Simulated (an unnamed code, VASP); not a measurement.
# Cross-check of CrCuSe2 between VASP and the unnamed code, part 2 of 3

Aim: how closely do two programs agree when they are given the same cell, functional and k mesh?

VASP 6.6.1 and the unnamed code.

So far: Set-up; VASP: single point, r2SCAN.

## 3. The unnamed code: single point, r2SCAN

Level of this step: the unnamed code beside VASP: Kohn-Sham DFT, plane waves, r2SCAN (unnamed code).

The unnamed code runs on its default PAW (the set named soft_2) files.

The same cell, functional, mesh and smearing now go to the unnamed code, which takes its cutoff from its data sets.

Contents of input.yaml:

```yaml
crystal:
  lattice:
    - [1.838, 1.0611697948, 6.4566666667]
    - [-1.838, 1.0611697948, 6.4566666667]
    - [0.0, -2.1223395895, 6.4566666667]
  atoms:
    - { symbol: Cr, position: [0.0, 0.0, 0.0], spin: 3.0 }
    - { symbol: Cu, position: [0.144, 0.144, 0.144], spin: 0.6 }
    - { symbol: Se, position: [0.261, 0.261, 0.261] }
    - { symbol: Se, position: [0.739, 0.739, 0.739] }
hamiltonian:
  xc: r2scan
  pseudopotentials: { kind: paw }
magnetization:
  spin_polarized: true
kpoints:
  mp_grid: { grid: [7, 7, 7] }
scf:
  occupations: { method: fermi_dirac, width: 0.05 }
  n_extra_bands: 8
output:
  forces: true
  stress: true
  eigenvalues: true
```

Started as:

```console
dft run input.yaml --threads 2 --pin off --max-ram 4608MiB --backend cpu --events-out ev --progress --plain --runs-dir out
```

Numbers of over 12 decimals in the logs are rounded to 6 here.

The log of the run:

```text
Warning: the band count 41 (scf.n_extra_bands) hosts the net moment |M| = 3.6000 μB (N_el = 65) but caps the reachable moment at 2·n_bands − N_el = 17.0000 μB, below the 42 bands that the automatic rule leaves for it — a moment growing past the seed, or the majority channel's smearing tail, pins there with fewer empty majority states than that count leaves; raise or omit scf.n_extra_bands unless the cap is intended
basis.fft_grid_basis auto: the FFT boxes are laid along the combinations [[1, 0, -1], [0, 1, -1], [0, 0, 1]] of the cell's own vectors, 3.676, 3.676 and 6.797 Å long. The dense box has 27×27×50 points. Along the cell's own vectors, as sized, it would have 50×50×50, 3.43 times as many. Of the 6 symmetry operations that the crystal satisfies within crystal.symmetry.tolerance (time reversal apart; of a slab, those that  [...]
scf.n_extra_bands = 8 over 33 filled bands (N_el = 65.0): the run solves 41 bands
Engine: dft, aarch64-unknown-linux-gnu
Pseudopotentials: kind: paw
Pseudopotential: Cr, paw, valence charge 14, recommended cutoff 500 eV (meta_gga), Cr.paw
Pseudopotential: Cu, paw, valence charge 19, recommended cutoff 500 eV (meta_gga), Cu.paw
Pseudopotential: Se, paw, valence charge 16, recommended cutoff 500 eV (meta_gga), Se.paw
Functional definition: r2SCAN
  parameter k0 = 0.174
  parameter k1 = 0.065
  parameter a1 = 4.9479
  exchange = r2scan_x(k0 = k0, k1 = k1, a1 = a1)
  correlation = r2scan_c
Crystal: 4 atoms, lattice volume = 75.560 Å³
Basis set: ecut = 500 eV, 1943 PW (Γ), FFT grids on a1−a3, a2−a3, a3, exchange–correlation on 108×108×200 points (64 copies of the dense FFT grid, shifted against one another)
Bands: 41, of which v1, the nominal top of the filled ones, is band 33 counted from 1 (32 counted from 0)
Symmetry: 6 space group operations
Space group: R3m (ITA 160), of the structure as read, at distance tolerance 4.2e-5 Å
Magnetic group: BNS 160.65 (UNI 1295), of the structure as read, at distance tolerance 4.2e-5 Å
k-points: 44 of 343 (time reversal used)
Non-local potential: Cr, projectors of the file, l = 0: 3, l = 1: 2, l = 2: 3, l = 3: 1
Non-local potential: Cu, projectors of the file, l = 0: 3, l = 1: 2, l = 2: 3, l = 3: 1
Non-local potential: Se, projectors of the file, l = 0: 2, l = 1: 2, l = 2: 3, l = 3: 1
PAW form: soft (Blöchl's): semilocal exchange-correlation on the pseudo side does not see the compensation charge
PAW frozen core: Cr, regenerated for the run's functional (the file was generated under x = pbe(κ = 0.804, μ = 0.219515), c = pbe(β = 0.066725))
PAW frozen core: Cu, regenerated for the run's functional (the file was generated under x = pbe(κ = 0.804, μ = 0.219515), c = pbe(β = 0.066725))
PAW frozen core: Se, regenerated for the run's functional (the file was generated under x = pbe(κ = 0.804, μ = 0.219515), c = pbe(β = 0.066725))
PAW one-centre angular grid: Cr, 590 points (default); XC on 160 Gauss nodes
PAW one-centre angular grid: Cu, 590 points (default); XC on 160 Gauss nodes
PAW one-centre angular grid: Se, 590 points (default); XC on 160 Gauss nodes
Initial density: superposition of atomic densities (chi_scale 0.1, normalization cell, long waves kept (reshape's long-wave potential 0.10 eV rms))
Starting moments: Σ|m| = 3.6 μB on 2 of 4 sites
Initial wavefunctions: pseudopotential atomic-orbital guess
Functional: x = r2scan, c = r2scan; τ floored in thin density (d = 2e-4 eV/Å³)
SCF iter   1: F=—  HF=-20972.479207 eV  |F-HF|=—  |Δ(HF+E_count)|=         —  Δρ=5.21e-2 (↑5.21e-2 ↓2.35e-2)  dr2=5.95e0  dr2_τ=2.19e-2  dr2_m=4.68e-1  M=3.033 μB ∫|m|=3.513 μB  β_m=1.00  ethr=3.10e-3  ⟨swp⟩=5.6  Hψ=12029  notcnv=0  defer=6
Mixer restart at iter 1: flushing history
preconditioner: auto → Kerker (q_TF=auto, 2.661 Å⁻¹)  [metal: Δε(μ)=0.011 eV  Ē_g=8.747 eV  σ=0.050 eV  W_gap=0.06  n_scr=28 (ndim 8)  ℏωp=23.0 eV  f_vac=0.044  D(μ)=1.12/eV (n_scr^D=2)]
spin=Collinear: Kerker preconditioning applied to the charge; magnetization (m = ρ↑ − ρ↓) channel mixes plain (no charge-response kernel on spin).
SCF iter   2: F=—  HF=-20972.492912 eV  |F-HF|=—  |Δ(HF+E_count)|=   1.37e-2  Δρ=1.87e-2 (↑1.87e-2 ↓1.49e-2)  dr2=1.66e0  dr2_τ=2.93e-3  dr2_m=1.67e-2  M=3.003 μB ∫|m|=3.465 μB  β_m=1.00  ethr=3.10e-3  ⟨swp⟩=2.0  Hψ=6416  notcnv=0  defer=181  κ⁻¹=1.0e0(r=1)
SCF iter   3: F=—  HF=-20972.430538 eV  |F-HF|=—  |Δ(HF+E_count)|=   6.24e-2  Δρ=1.23e-2 (↑1.23e-2 ↓1.11e-2)  dr2=1.12e0  dr2_τ=1.66e-3  dr2_m=1.37e-3  M=3.002 μB ∫|m|=3.476 μB  β_m=1.00  ethr=2.55e-3  ⟨swp⟩=2.0  Hψ=4666  notcnv=0  defer=183  κ⁻¹=1.1e-1(r=2)
SCF iter   4: F=—  HF=-20972.406253 eV  |F-HF|=—  |Δ(HF+E_count)|=   2.43e-2  Δρ=7.93e-3 (↑6.61e-3 ↓7.93e-3)  dr2=3.24e-1  dr2_τ=1.02e-3  dr2_m=2.27e-3  M=3.001 μB ∫|m|=3.492 μB  β_m=1.00  ethr=1.72e-3  ⟨swp⟩=2.0  Hψ=4686  notcnv=0  defer=236  κ⁻¹=2.1e-2(r=3)
SCF iter   5: F=—  HF=-20972.445253 eV  |F-HF|=—  |Δ(HF+E_count)|=   3.90e-2  Δρ=5.20e-3 (↑3.41e-3 ↓5.20e-3)  dr2=8.48e-2  dr2_τ=3.26e-4  dr2_m=9.20e-4  M=3.000 μB ∫|m|=3.537 μB  β_m=1.00  ethr=4.99e-4  ⟨swp⟩=2.0  Hψ=5968  notcnv=0  defer=237  κ⁻¹=4.2e-3(r=4)
SCF iter   6: F=—  HF=-20972.449347 eV  |F-HF|=—  |Δ(HF+E_count)|=         —  Δρ=3.51e-3 (↑3.51e-3 ↓2.17e-3)  dr2=3.16e-2  dr2_τ=1.01e-4  dr2_m=1.02e-3  M=3.000 μB ∫|m|=3.549 μB  β_m=1.00  ethr=1.30e-4  ⟨swp⟩=2.0  Hψ=5660  notcnv=0  defer=238
Mixer restart at iter 6: flushing history
SCF iter   7: F=—  HF=-20972.451074 eV  |F-HF|=—  |Δ(HF+E_count)|=   1.73e-3  Δρ=1.91e-3 (↑1.91e-3 ↓1.70e-3)  dr2=1.74e-2  dr2_τ=5.02e-5  dr2_m=3.56e-5  M=3.000 μB ∫|m|=3.537 μB  β_m=1.00  ethr=4.87e-5  ⟨swp⟩=2.0  Hψ=4383  notcnv=0  defer=237  κ⁻¹=1.0e0(r=1)
SCF iter   8: F=—  HF=-20972.453212 eV  |F-HF|=—  |Δ(HF+E_count)|=   2.14e-3  Δρ=1.14e-3 (↑1.14e-3 ↓1.05e-3)  dr2=6.87e-3  dr2_τ=2.27e-5  dr2_m=6.83e-5  M=3.000 μB ∫|m|=3.530 μB  β_m=1.00  ethr=2.68e-5  ⟨swp⟩=2.0  Hψ=4472  notcnv=0  defer=238  κ⁻¹=9.7e-2(r=2)
[...]
SCF iter  11: F=—  HF=-20972.455511 eV  |F-HF|=—  |Δ(HF+E_count)|=   7.28e-4  Δρ=6.71e-4 (↑6.71e-4 ↓4.83e-4)  dr2=9.08e-4  dr2_τ=1.66e-5  dr2_m=2.53e-5  M=3.001 μB ∫|m|=3.559 μB  β_m=1.00  ethr=5.52e-6  ⟨swp⟩=2.0  Hψ=5384  notcnv=0  defer=238  κ⁻¹=9.2e-4(r=5)
SCF iter  12: F=—  HF=-20972.456323 eV  |F-HF|=—  |Δ(HF+E_count)|=   8.12e-4  Δρ=3.28e-4 (↑3.28e-4 ↓2.59e-4)  dr2=2.43e-4  dr2_τ=2.98e-6  dr2_m=4.31e-5  M=3.001 μB ∫|m|=3.539 μB  β_m=1.00  ethr=1.40e-6  ⟨swp⟩=2.0  Hψ=6685  notcnv=0  defer=238  κ⁻¹=3.2e-4(r=6)
SCF iter  13: F=—  HF=-20972.456472 eV  |F-HF|=—  |Δ(HF+E_count)|=   1.49e-4  Δρ=1.77e-4 (↑1.77e-4 ↓1.46e-4)  dr2=6.79e-5  dr2_τ=3.83e-7  dr2_m=1.24e-6  M=3.000 μB ∫|m|=3.545 μB  β_m=1.00  ethr=3.75e-7  ⟨swp⟩=2.0  Hψ=6388  notcnv=0  defer=238  κ⁻¹=2.1e-4(r=7)
SCF iter  14: F=—  HF=-20972.456538 eV  |F-HF|=—  |Δ(HF+E_count)|=   6.54e-5  Δρ=5.02e-5 (↑4.97e-5 ↓5.02e-5)  dr2=6.43e-6  dr2_τ=7.81e-8  dr2_m=4.60e-8  M=3.000 μB ∫|m|=3.548 μB  β_m=1.00  ethr=1.05e-7  ⟨swp⟩=2.2  Hψ=5108  notcnv=0  defer=238  κ⁻¹=9.5e-5(r=8)
SCF iter  15: F=—  HF=-20972.456563 eV  |F-HF|=—  |Δ(HF+E_count)|=   2.52e-5  Δρ=4.55e-5 (↑4.55e-5 ↓4.33e-5)  dr2=4.24e-6  dr2_τ=3.30e-8  dr2_m=1.26e-7  M=3.000 μB ∫|m|=3.548 μB  β_m=1.00  ethr=9.89e-9  ⟨swp⟩=2.0  Hψ=6363  notcnv=0  defer=238  κ⁻¹=3.8e-5(r=8)
SCF iter  16: F=—  HF=-20972.456569 eV  |F-HF|=—  |Δ(HF+E_count)|=   6.11e-6  Δρ=3.80e-5 (↑3.80e-5 ↓2.88e-5)  dr2=2.92e-6  dr2_τ=1.09e-8  dr2_m=3.99e-8  M=3.000 μB ∫|m|=3.547 μB  β_m=1.00  ethr=6.53e-9  ⟨swp⟩=2.0  Hψ=6418  notcnv=0  defer=238  κ⁻¹=5.0e-5(r=8)
SCF iter  17: F=—  HF=-20972.456568 eV  |F-HF|=—  |Δ(HF+E_count)|=   5.40e-7  Δρ=1.29e-5 (↑1.04e-5 ↓1.29e-5)  dr2=5.50e-7  dr2_τ=2.08e-9  dr2_m=1.13e-8  M=3.000 μB ∫|m|=3.546 μB  β_m=1.00  ethr=4.49e-9  ⟨swp⟩=2.1  Hψ=4341  notcnv=0  defer=238  κ⁻¹=1.4e-5(r=8)
SCF iter  18: F=—  HF=-20972.456568 eV  |F-HF|=—  |Δ(HF+E_count)|=   4.72e-8  Δρ=9.45e-6 (↑9.45e-6 ↓8.19e-6)  dr2=1.09e-7  dr2_τ=5.74e-10  dr2_m=3.34e-9  M=3.000 μB ∫|m|=3.547 μB  β_m=1.00  ethr=8.47e-10  ⟨swp⟩=2.0  Hψ=6380  notcnv=0  defer=238  κ⁻¹=4.2e-6(r=8)
SCF iter  19: F=—  HF=-20972.456568 eV  |F-HF|=—  |Δ(HF+E_count)|=   4.96e-8  Δρ=4.63e-6 (↑4.63e-6 ↓4.63e-6)  dr2=4.62e-8  dr2_τ=3.68e-10  dr2_m=5.49e-10  M=3.000 μB ∫|m|=3.547 μB  β_m=1.00  ethr=1.68e-10  ⟨swp⟩=2.0  Hψ=5656  notcnv=0  defer=238  κ⁻¹=3.6e-6(r=8)
SCF iter  20: F=-20972.456569 eV  HF=-20972.456569 eV  |F-HF|=1.72e-8  |Δ(HF+E_count)|=   9.58e-8  Δρ=6.51e-6 (↑6.51e-6 ↓2.19e-6)  dr2=6.02e-8  dr2_τ=5.11e-10  dr2_m=6.84e-9  M=3.000 μB ∫|m|=3.547 μB  ethr=7.10e-11  ⟨swp⟩=7.3  Hψ=14376  notcnv=0
SCF 1 converged in 20 iterations: F = -20972.456569 eV  dr2 = 6.02e-8
  greatest PAW one-centre occupation: 1.000 electrons in one spin orbital (limit 2), on the Cu atom at site 1 (counted from 0), in its partial waves of l = 0
this state was not tested for a lower state beside it, because the mixer in use, unlike msr1, does not test its closes by its own steps (another_mixer; see scf.mixing.algorithm and scf.lower_state_search)
SCF converged after 20 iterations
Magnetization: 3.0005 μB (34.0002 up, 30.9998 down)
Absolute magnetization: 3.5448 μB (∫|ρ↑−ρ↓|, with the PAW one-centre terms)
Spin contamination: 0.1213 ħ² per cell (⟨S²⟩ above its minimum at these occupations)
Per-site moments (μB) at R_I (Å): [(2.929543, 1.049032), (-0.024019, 0.934845), (-0.091218, 0.934845), (-0.049423, 1.046107)]
Free energy (F): -20972.456569 eV
Harris-Foulkes:  -20972.456569 eV  (|F-HF|=1.72e-8)
Internal energy: -20972.455835 eV  (E = F + TS)
E sigma→0 (E₀):  -20972.456202 eV
Entropy (-TS):   -0.000733 eV (-0.183 meV/atom)
Fermi energy:    11.074001 eV
--- Per-component energies (eV) ---
  E_band       = -1470.045919
  E_kinetic    = 881.369445
  E_local      = -11444.775412  (includes V_loc(G=0)·N_el)
  E_nonlocal   = -700.176878
  E_hartree    = 5321.274438
  E_xc         = -416.173175
  E_vxc        = -532.653755  (∫ρ·V_xc dr)
  E_paw        = -6744.492093  (= ΣΔE_a)
  E_vpaw       = -347.564791  (= ΣTr[D̂ρ^β])
  E_aug_tail   = -0.000074  (compensation charges beyond the density's cutoff)
  E_vtau       = 31.215867  (kinetic-family band-sum trace: ∫τ·v_τ [+ j·A + Jᵃ·Aᵃ] dr)
  E_ewald      = -7865.379111
  E_core_change = -4.102976  (= ΣΔE_core)
  E_smearing   = -0.000733  (= −TS)
  E_closure    = 0.000000  (closes the sum)
  Σ components = -20972.456569   (vs F -20972.456569, Δ=0.00e0)
--- Forces (eV/Å), atoms counted from 1 ---
  atom   1  Cr    -0.00000000    -0.00000000    -0.93613560
  atom   2  Cu    -0.00000000    -0.00000000    -0.46199143
  atom   3  Se     0.00000000     0.00000000     0.65320957
  atom   4  Se     0.00000000     0.00000000     0.74494522
  max |Σ_I F_I| component: 2.78e-5 eV/Å
--- Stress (GPa, compression-positive) ---
        1.049662       0.000000       0.000000
        0.000000       1.049662      -0.000000
        0.000000      -0.000000       0.728324
  P = ⅓ Tr σ = 0.9425 GPa (9.425 kbar)
--- Band table (eV; the first three rows and the last of 88) ---
  k-point 0 ↑: bands = [... 29 lower, 8.8218, 8.8218, 10.4970, 10.9892, 10.9892, 12.7696, 12.7696, 13.5593, ... 4 higher]
  k-point 1 ↑: bands = [... 29 lower, 8.7785, 8.7898, 10.1852, 10.7169, 10.8820, 11.9438, 12.5705, 14.6532, ... 4 higher]
  k-point 2 ↑: bands = [... 29 lower, 8.8186, 8.8517, 9.5293, 10.1800, 10.4571, 11.7952, 12.3287, 15.5385, ... 4 higher]
  k-point 43 ↓: bands = [... 29 lower, 9.6512, 9.8897, 12.5736, 13.0094, 13.4221, 13.7230, 14.3019, 16.6302, ... 4 higher]
```

Wall time 1.9 min (2 threads of Arm Neoverse N1, shared host); peak memory 0.64 GiB; 3.3 min of CPU time.

Reading the cycles: dr2 is the Hartree energy of the density residual (eV), the measure of convergence; HF is the Harris–Foulkes estimate of the energy, which meets the free energy F at convergence.

The run ends at a pressure of 0.94 GPa, with forces up to 0.94 eV/Å.

## 4. Comparison

Known differences besides the PAW data sets themselves: VASP keeps PBE cores, the unnamed code makes them for the functional; the data sets hold 65 valence electrons in the unnamed code (default PAW (the set named soft_2) files) and 35 in VASP; the cutoff is 500 eV in the unnamed code and 400 eV in VASP; site moments are counted in spheres of each program's own size. Total energies have different zeros and are not compared.

Compared:

| quantity | unnamed code | VASP | difference |
| --- | --- | --- | --- |
| pressure (GPa) | 0.94 | 0.66 | +0.28 |
| gap on the k mesh (eV) | 0.202 | 0.172 | +0.029 |
| total moment (μB) | 3.00 | 3.00 | 0.00 |
| moment on Cr1 (μB) | 2.93 | 3.09 | -0.16 |
| moment on Se3 (μB) | -0.09 | -0.12 | +0.03 |
| moment on Se4 (μB) | -0.05 | -0.06 | +0.01 |

Forces (eV/Å; atoms numbered as in POSCAR):

| atom | unnamed code x, y, z | VASP x, y, z |
| --- | --- | --- |
| Cr1 | 0.000, 0.000, -0.936 | 0.000, 0.000, -0.945 |
| Cu2 | 0.000, 0.000, -0.462 | 0.000, 0.000, -0.444 |
| Se3 | 0.000, 0.000, 0.653 | 0.000, 0.000, 0.647 |
| Se4 | 0.000, 0.000, 0.745 | 0.000, 0.000, 0.742 |

The forces differ by 6.2 meV/Å r.m.s., which is 1.5 % of the r.m.s. force of 0.41 eV/Å (both taken over all components). The unnamed code's pressure holds a Pulay correction of 0.05 GPa; VASP's holds none.

(Part 2 of 3 ends here.)

[Lines on the potential files, build, host, timing and source positions are cut from VASP's logs without a mark.]

[Logs are printed without paths, hosts, clocks, repeated set-up lines and the standing remarks that a program may print on its own settings, such as how far it seeks lower states.]

[Hosts, paths, dates, database ids (printed as entryN), source tags and the programs' standing remarks are cut or masked in the printed files.]
